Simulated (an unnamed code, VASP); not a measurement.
## Cross-check of Cu2O (Cuprite) between VASP and the unnamed code

One calculation is typed for both programs; each brings its own data sets. How far apart do they land? The cell is taken from a series of runs on this material, whose earlier steps may have relaxed, scaled, displaced or heated it; both programs get it as it stands.

Calculated with the unnamed code; plane waves, with VASP 6.6.1 beside it; PBEsol.

### 1. The structure

Symmetry: Pn-3m, No. 224, cubic system. The conventional cell has a = 4.208 Å, b = 4.208 Å, c = 4.208 Å, α = 90.00°, β = 90.00°, γ = 90.00°. O has 4 Cu at 1.82 Å nearest. Nearest to Cu lie 2 O at 1.82 Å. Farther neighbours and most contacts between anions are not listed.

### 2. The unnamed code: zone-centre phonons, PBEsol

The unnamed code runs on its PAW soft_1 files.

Second derivatives magnify differences that forces hide, and they need a tight electronic threshold.

Input file input.yaml:

```yaml
crystal:
  lattice:
    - [4.2079621217, 0.0, 0.0]
    - [0.0, 4.2079621217, 0.0]
    - [0.0, 0.0, 4.2079621217]
  atoms:
    - { symbol: O, position: [0.0, 0.0, 0.0] }
    - { symbol: O, position: [0.5, 0.5, 0.5] }
    - { symbol: Cu, position: [0.25, 0.25, 0.25] }
    - { symbol: Cu, position: [0.25, 0.75, 0.75] }
    - { symbol: Cu, position: [0.75, 0.75, 0.25] }
    - { symbol: Cu, position: [0.75, 0.25, 0.75] }
kpoints:
  mp_grid: { grid: [8, 8, 8] }
hamiltonian:
  xc: pbesol
  pseudopotentials: { kind: paw, paw: { folder: soft_1 }, xc_functional: pbe }
scf:
  occupations: { method: fixed }
output:
  eigenvalues: true
phonons:
  method: dfpt
  dielectric: true
  rigid_motions: translations
```

The run is started by

```bash
$ dft run input.yaml --threads 4 --pin off --max-ram 16384MiB --backend cpu --events-out ev --progress --plain --runs-dir out
```

Numbers of over 12 decimals in the logs are rounded to 6 here.

Log:

```text
Engine: dft, aarch64-unknown-linux-gnu
Pseudopotentials: kind: paw
Pseudopotential: O, paw, valence charge 6, recommended cutoff 420 eV (normal), soft_1/O.paw
Pseudopotential: Cu, paw, valence charge 19, recommended cutoff 420 eV (normal), soft_1/Cu.paw
Functional definition: PBEsol
  exchange = pbesol_x
  correlation = pbesol_c
Crystal: 6 atoms, lattice volume = 74.510 Å³
Basis set: ecut = 420 eV, 1419 PW (Γ), exchange–correlation on 60×60×60 points (8 copies of the dense FFT grid, shifted against one another)
Bands: 53, of which v1, the nominal top of the filled ones, is band 44 counted from 1 (43 counted from 0)
Symmetry: 48 space group operations
k-points: 150 of 512 (irreducible under 2 space group operations, time reversal used)
Non-local potential: O, projectors of the file, l = 0: 2, l = 1: 2, l = 2: 1
Non-local potential: Cu, projectors of the file, l = 0: 3, l = 1: 2, l = 2: 3, l = 3: 1
PAW form: soft (Blöchl's): semilocal exchange-correlation on the pseudo side does not see the compensation charge
PAW frozen core: O, regenerated for the run's functional, and the local potential with it (the file was generated under x = pbe(κ = 0.804, μ = 0.219515), c = pbe(β = 0.066725))
PAW frozen core: Cu, regenerated for the run's functional, and the local potential with it (the file was generated under x = pbe(κ = 0.804, μ = 0.219515), c = pbe(β = 0.066725))
PAW one-centre angular grid: O, 110 points (default); XC on 64 Gauss nodes
PAW one-centre angular grid: Cu, 590 points (default); XC on 64 Gauss nodes
Initial density: superposition of atomic densities (chi_scale 0.1, normalization cell, long waves kept (reshape's long-wave potential 0.00 eV rms))
Initial wavefunctions: pseudopotential atomic-orbital guess
Functional: x = pbesol(κ = 0.804, μ = 0.123457), c = pbesol(β = 0.046)
SCF iter   1: F=—  HF=-27474.245547 eV  |F-HF|=—  |Δ(HF+E_count)|=         —  Δρ=8.84e-2  dr2=3.02e0  ethr=3.10e-3  ⟨swp⟩=4.0  Hψ=21509  notcnv=0  defer=750
preconditioner: auto → Resta (q_TF=auto, 2.805 Å⁻¹)  ε∞=11.4  [insulator: Δε(μ)=0.424 eV  Ē_g=9.996 eV  n_scr=26 (ndim 8)  ℏωp=32.2 eV  f_vac=0.001  ε∞_Penn≈11.4]
SCF iter   2: F=—  HF=-27473.996699 eV  |F-HF|=—  |Δ(HF+E_count)|=   2.49e-1  Δρ=2.50e-2  dr2=1.50e-1  ethr=3.10e-3  ⟨swp⟩=2.1  Hψ=13578  notcnv=0  defer=821
SCF iter   3: F=—  HF=-27474.062091 eV  |F-HF|=—  |Δ(HF+E_count)|=   6.54e-2  Δρ=4.01e-2  dr2=6.46e-1  ethr=1.70e-4  ⟨swp⟩=2.2  Hψ=14516  notcnv=0  defer=970
SCF iter   4: F=—  HF=-27473.986518 eV  |F-HF|=—  |Δ(HF+E_count)|=   7.56e-2  Δρ=9.92e-3  dr2=3.95e-2  ethr=1.70e-4  ⟨swp⟩=2.2  Hψ=15523  notcnv=0  defer=1007
SCF iter   5: F=—  HF=-27473.967731 eV  |F-HF|=—  |Δ(HF+E_count)|=   1.88e-2  Δρ=2.70e-3  dr2=2.78e-3  ethr=4.48e-5  ⟨swp⟩=2.2  Hψ=12180  notcnv=0  defer=1035
SCF iter   6: F=—  HF=-27473.970882 eV  |F-HF|=—  |Δ(HF+E_count)|=   3.15e-3  Δρ=9.96e-4  dr2=6.11e-4  ethr=3.16e-6  ⟨swp⟩=2.0  Hψ=11799  notcnv=0  defer=1034
SCF iter   7: F=—  HF=-27473.970912 eV  |F-HF|=—  |Δ(HF+E_count)|=   3.00e-5  Δρ=2.79e-4  dr2=3.76e-5  ethr=6.94e-7  ⟨swp⟩=2.8  Hψ=11840  notcnv=0  defer=662
SCF iter   8: F=—  HF=-27473.970929 eV  |F-HF|=—  |Δ(HF+E_count)|=   1.69e-5  Δρ=8.48e-5  dr2=3.53e-6  ethr=4.28e-8  ⟨swp⟩=2.1  Hψ=10981  notcnv=0  defer=448
SCF iter   9: F=—  HF=-27473.970929 eV  |F-HF|=—  |Δ(HF+E_count)|=   3.90e-9  Δρ=8.67e-6  dr2=4.49e-8  ethr=4.02e-9  ⟨swp⟩=2.0  Hψ=8696  notcnv=0  defer=448
SCF iter  10: F=—  HF=-27473.970929 eV  |F-HF|=—  |Δ(HF+E_count)|=   2.41e-8  Δρ=4.07e-6  dr2=1.05e-8  ethr=5.10e-11  ⟨swp⟩=2.4  Hψ=11845  notcnv=0  defer=448
SCF iter  11: F=—  HF=-27473.970929 eV  |F-HF|=—  |Δ(HF+E_count)|=  6.00e-10  Δρ=4.60e-7  dr2=1.30e-10  ethr=1.19e-11  ⟨swp⟩=2.0  Hψ=10298  notcnv=0  defer=448
SCF iter  12: F=-27473.970929 eV  HF=-27473.970929 eV  |F-HF|=0.00e0  |Δ(HF+E_count)|=  4.37e-11  Δρ=1.88e-7  dr2=1.39e-11  ethr=1.00e-12  ⟨swp⟩=10.9  Hψ=38385  notcnv=0
SCF 1 converged in 12 iterations: F = -27473.970929 eV  dr2 = 1.39e-11
  greatest PAW one-centre occupation: 1.000 electrons in one spin orbital (limit 2), on the Cu atom at site 5 (counted from 0), in its partial waves of l = 0
DFPT response loops at Γ: preconditioner auto → Resta (q_TF=auto, 2.805 Å⁻¹)  ε∞=10.2 (no band partly filled); β = 1.00, the filter's whole step (`scf.mixing.beta` (0.50) is not read by the response loops at its default; to damp them type it under 1.00, their step now; it binds the ground state too); Broyden in place of MSR1
── the response to a field inside a basis, on 12×12×12 k-points: an SCF that follows is theirs, and a resumed run solves both again ──
Bands: 45, of which v1, the nominal top of the filled ones, is band 44 counted from 1 (43 counted from 0)
k-points: 56
Initial density: handed on by an earlier stage of this run
Initial wavefunctions: pseudopotential atomic-orbital guess (no wavefunctions were taken with the density)
Eigensolver: Dense (56 Hₖ)
SCF iter   1: F=—  HF=-27473.887962 eV  |F-HF|=—  |Δ(HF+E_count)|=         —  Δρ=3.87e-4  dr2=3.41e-5  ethr=1.00e-1
preconditioner: auto → Resta (q_TF=auto, 2.805 Å⁻¹)  ε∞=28.0  [insulator: Δε(μ)=0.602 eV  Ē_g=6.191 eV  n_scr=26 (ndim 8)  ℏωp=32.2 eV  f_vac=0.015  ε∞_Penn≈28.0]
SCF iter   2: F=—  HF=-27473.888003 eV  |F-HF|=—  |Δ(HF+E_count)|=   4.08e-5  Δρ=8.15e-4  dr2=2.54e-4  ethr=3.88e-8
SCF iter   3: F=—  HF=-27473.888011 eV  |F-HF|=—  |Δ(HF+E_count)|=   8.10e-6  Δρ=3.11e-4  dr2=3.40e-5  ethr=3.88e-8
SCF iter   4: F=—  HF=-27473.887973 eV  |F-HF|=—  |Δ(HF+E_count)|=   3.79e-5  Δρ=6.51e-5  dr2=8.25e-7  ethr=3.86e-8
SCF iter   5: F=—  HF=-27473.887977 eV  |F-HF|=—  |Δ(HF+E_count)|=   3.94e-6  Δρ=3.09e-5  dr2=3.57e-7  ethr=9.37e-10
SCF iter   6: F=-27473.887977 eV  HF=-27473.887977 eV  |F-HF|=8.00e-9  |Δ(HF+E_count)|=   2.65e-7  Δρ=1.02e-5  dr2=5.94e-8  ethr=4.06e-10
SCF 1 converged in 6 iterations: F = -27473.887977 eV  dr2 = 5.94e-8
DFPT response loops at Γ: preconditioner auto → Resta (q_TF=auto, 2.805 Å⁻¹)  ε∞=10.0 (no band partly filled); β = 1.00, the filter's whole step (`scf.mixing.beta` (0.50) is not read by the response loops at its default; to damp them type it under 1.00, their step now; it binds the ground state too); Broyden in place of MSR1
WARN: field response: ε∞ stands inside a basis, on 12×12×12 points; the force constants stand on the 8×8×8 k-mesh, whose period is 8.90 times the interband length at k = (0.0000, 0.0000, 0.0000), direct gap 0.582 eV, under 14: take them and everything formed from them as unconverged, and compare with a denser kpoints.mp_grid
SCF converged after 12 iterations
Free energy (F): -27473.970929 eV
Harris-Foulkes:  -27473.970929 eV  (|F-HF|=0.00e0)
Internal energy: -27473.970929 eV  (E = F + TS)
E sigma→0 (E₀):  -27473.970929 eV
Fermi energy:    11.204862 eV
--- Per-component energies (eV) ---
  E_band       = -1819.519766
  E_kinetic    = 1378.253271
  E_local      = -21292.730878  (includes V_loc(G=0)·N_el)
  E_nonlocal   = 3692.629441
  E_hartree    = 8997.531350
  E_xc         = -409.578224
  E_vxc        = -528.955612  (∫ρ·V_xc dr)
  E_paw        = -7439.223871  (= ΣΔE_a)
  E_vpaw       = -3063.782967  (= ΣTr[D̂ρ^β])
  E_aug_tail   = 0.004910  (compensation charges beyond the density's cutoff)
  E_ewald      = -12401.752314
  E_core_change = 0.895386  (= ΣΔE_core)
  E_smearing   = -0.000000  (= −TS)
  E_closure    = -0.000000  (closes the sum)
  Σ components = -27473.970929   (vs F -27473.970929, Δ=0.00e0)
--- Band table (eV; the first three rows and the last of 150) ---
  k-point 0: bands = [... 40 lower, 9.5690, 11.2049, 11.2049, 11.2049, 11.7867, 12.2228, 12.2228, 19.2899, ... 5 higher]
  k-point 1: bands = [... 40 lower, 9.5523, 10.5329, 11.1634, 11.1634, 11.9243, 12.4949, 12.9469, 18.9366, ... 5 higher]
  k-point 2: bands = [... 40 lower, 9.5690, 9.7168, 11.0444, 11.0444, 12.3171, 13.1948, 13.7636, 18.1795, ... 5 higher]
  k-point 149: bands = [... 40 lower, 10.1592, 10.6071, 10.6071, 10.6071, 13.5155, 13.5155, 13.5155, 16.1718, ... 5 higher]
--- Phonons (Γ-DFPT): 2 representative perturbations + reference, on 150 of 512 k-points (Σ response iterations 8) ---
  k mesh reduced under 2 symmetry operations, with k and −k counted as one. Each operation leaves every solved perturbation unchanged. A smaller set is not considered because the run solves the response to a homogeneous field
  ASR residual: 1.128e-4 → 0.000e0 eV/Å²; symmetrization residual: 1.502e-6 eV/Å²
  ASR residual per site (eV/Å²): 5.03e-5 5.03e-5 1.13e-4 1.13e-4 1.13e-4 1.13e-4
  Γ frequencies (cm⁻¹): 0.00 0.00 0.00 66.96 66.96 66.96 84.87 84.87 145.06 145.06 145.06 364.58 538.77 538.77 538.77 660.38 660.38 660.38
  ε∞ (high-frequency dielectric tensor):
        9.880809     0.000000     0.000000
        0.000000     9.880809     0.000000
        0.000000     0.000000     9.880809
  ε⁰ (static dielectric tensor: ions relaxed, cell fixed):
       10.844294    -0.000000    -0.000000
       -0.000000    10.844294     0.000000
       -0.000000     0.000000    10.844294
  ε⁰ − ε∞ (ionic part):
        0.963486    -0.000000    -0.000000
       -0.000000     0.963486     0.000000
       -0.000000     0.000000     0.963486
  softest optical mode at Γ: 66.96 cm⁻¹; the repairs (sum rule, projections) moved no ω² at Γ by more than (1.15 cm⁻¹)²
  Born effective charges Z* (e; rows j = field, columns β = displacement):
    site 0:
        -1.67322    0.00000   -0.00000
        -0.00000   -1.67322   -0.00000
         0.00000    0.00000   -1.67322
    site 1:
        -1.67322    0.00000   -0.00000
        -0.00000   -1.67322   -0.00000
         0.00000   -0.00000   -1.67322
    site 2:
         0.83661    0.38713    0.38713
         0.38713    0.83661    0.38713
         0.38713    0.38713    0.83661
    site 3:
         0.83661   -0.38713   -0.38713
        -0.38713    0.83661    0.38713
        -0.38713    0.38713    0.83661
    site 4:
         0.83661    0.38713   -0.38713
         0.38713    0.83661   -0.38713
        -0.38713   -0.38713    0.83661
    site 5:
[...]
Z* charge neutrality: 2.067e-3 e pre-enforcement
  solved inside a basis spanned on kpoints, on 12×12×12 k-points transformed towards the longest dipole: ε∞ is read to err by 2.9e-2, Z* by 2.0e-2 e (field_mesh: kpoints solves on kpoints); Z* is corrected for what the basis lacks
  optical modes at Γ without the LO–TO term, one row a degenerate level:
      ω (cm⁻¹)  modes    IR ((D/Å)²/amu)
[...]
optical modes at Γ + LO–TO along q̂ = [1.0000, 0.0000, 0.0000]:
      ω (cm⁻¹)  modes    IR ((D/Å)²/amu)
[...]
optical modes at Γ + LO–TO along q̂ = [0.0000, 1.0000, 0.0000]:
      ω (cm⁻¹)  modes    IR ((D/Å)²/amu)
[...]
optical modes at Γ + LO–TO along q̂ = [0.0000, 0.0000, 1.0000]:
      ω (cm⁻¹)  modes    IR ((D/Å)²/amu)
         66.96      3             0.0000
         84.87      2             0.0000
        145.06      2             0.5224
        147.48      1             0.2304
        364.58      1             0.0000
        538.77      3             0.0000
        660.38      2            18.5296
        680.43      1             9.2957
```

Run time: 2.3 min. Hardware: 4 threads of Arm Neoverse V1, shared host; peak memory 2.5 GiB.

Reading the cycles: dr2 is the Hartree energy of the density residual (eV), the measure of convergence; HF is the Harris–Foulkes estimate of the energy, which meets the free energy F at convergence.

[end of part 1 of 3]

[Lines on the potential files, build, host, timing and source positions are cut from VASP's logs without a mark.]

[Logs are printed without paths, hosts, clocks, repeated set-up lines and the standing remarks that a program may print on its own settings, such as how far it seeks lower states.]

[Hosts, paths, dates, database ids (printed as entryN), source tags and the programs' standing remarks are cut or masked in the printed files.]

[VASP runs that did not converge can be left out without a line of their own.]
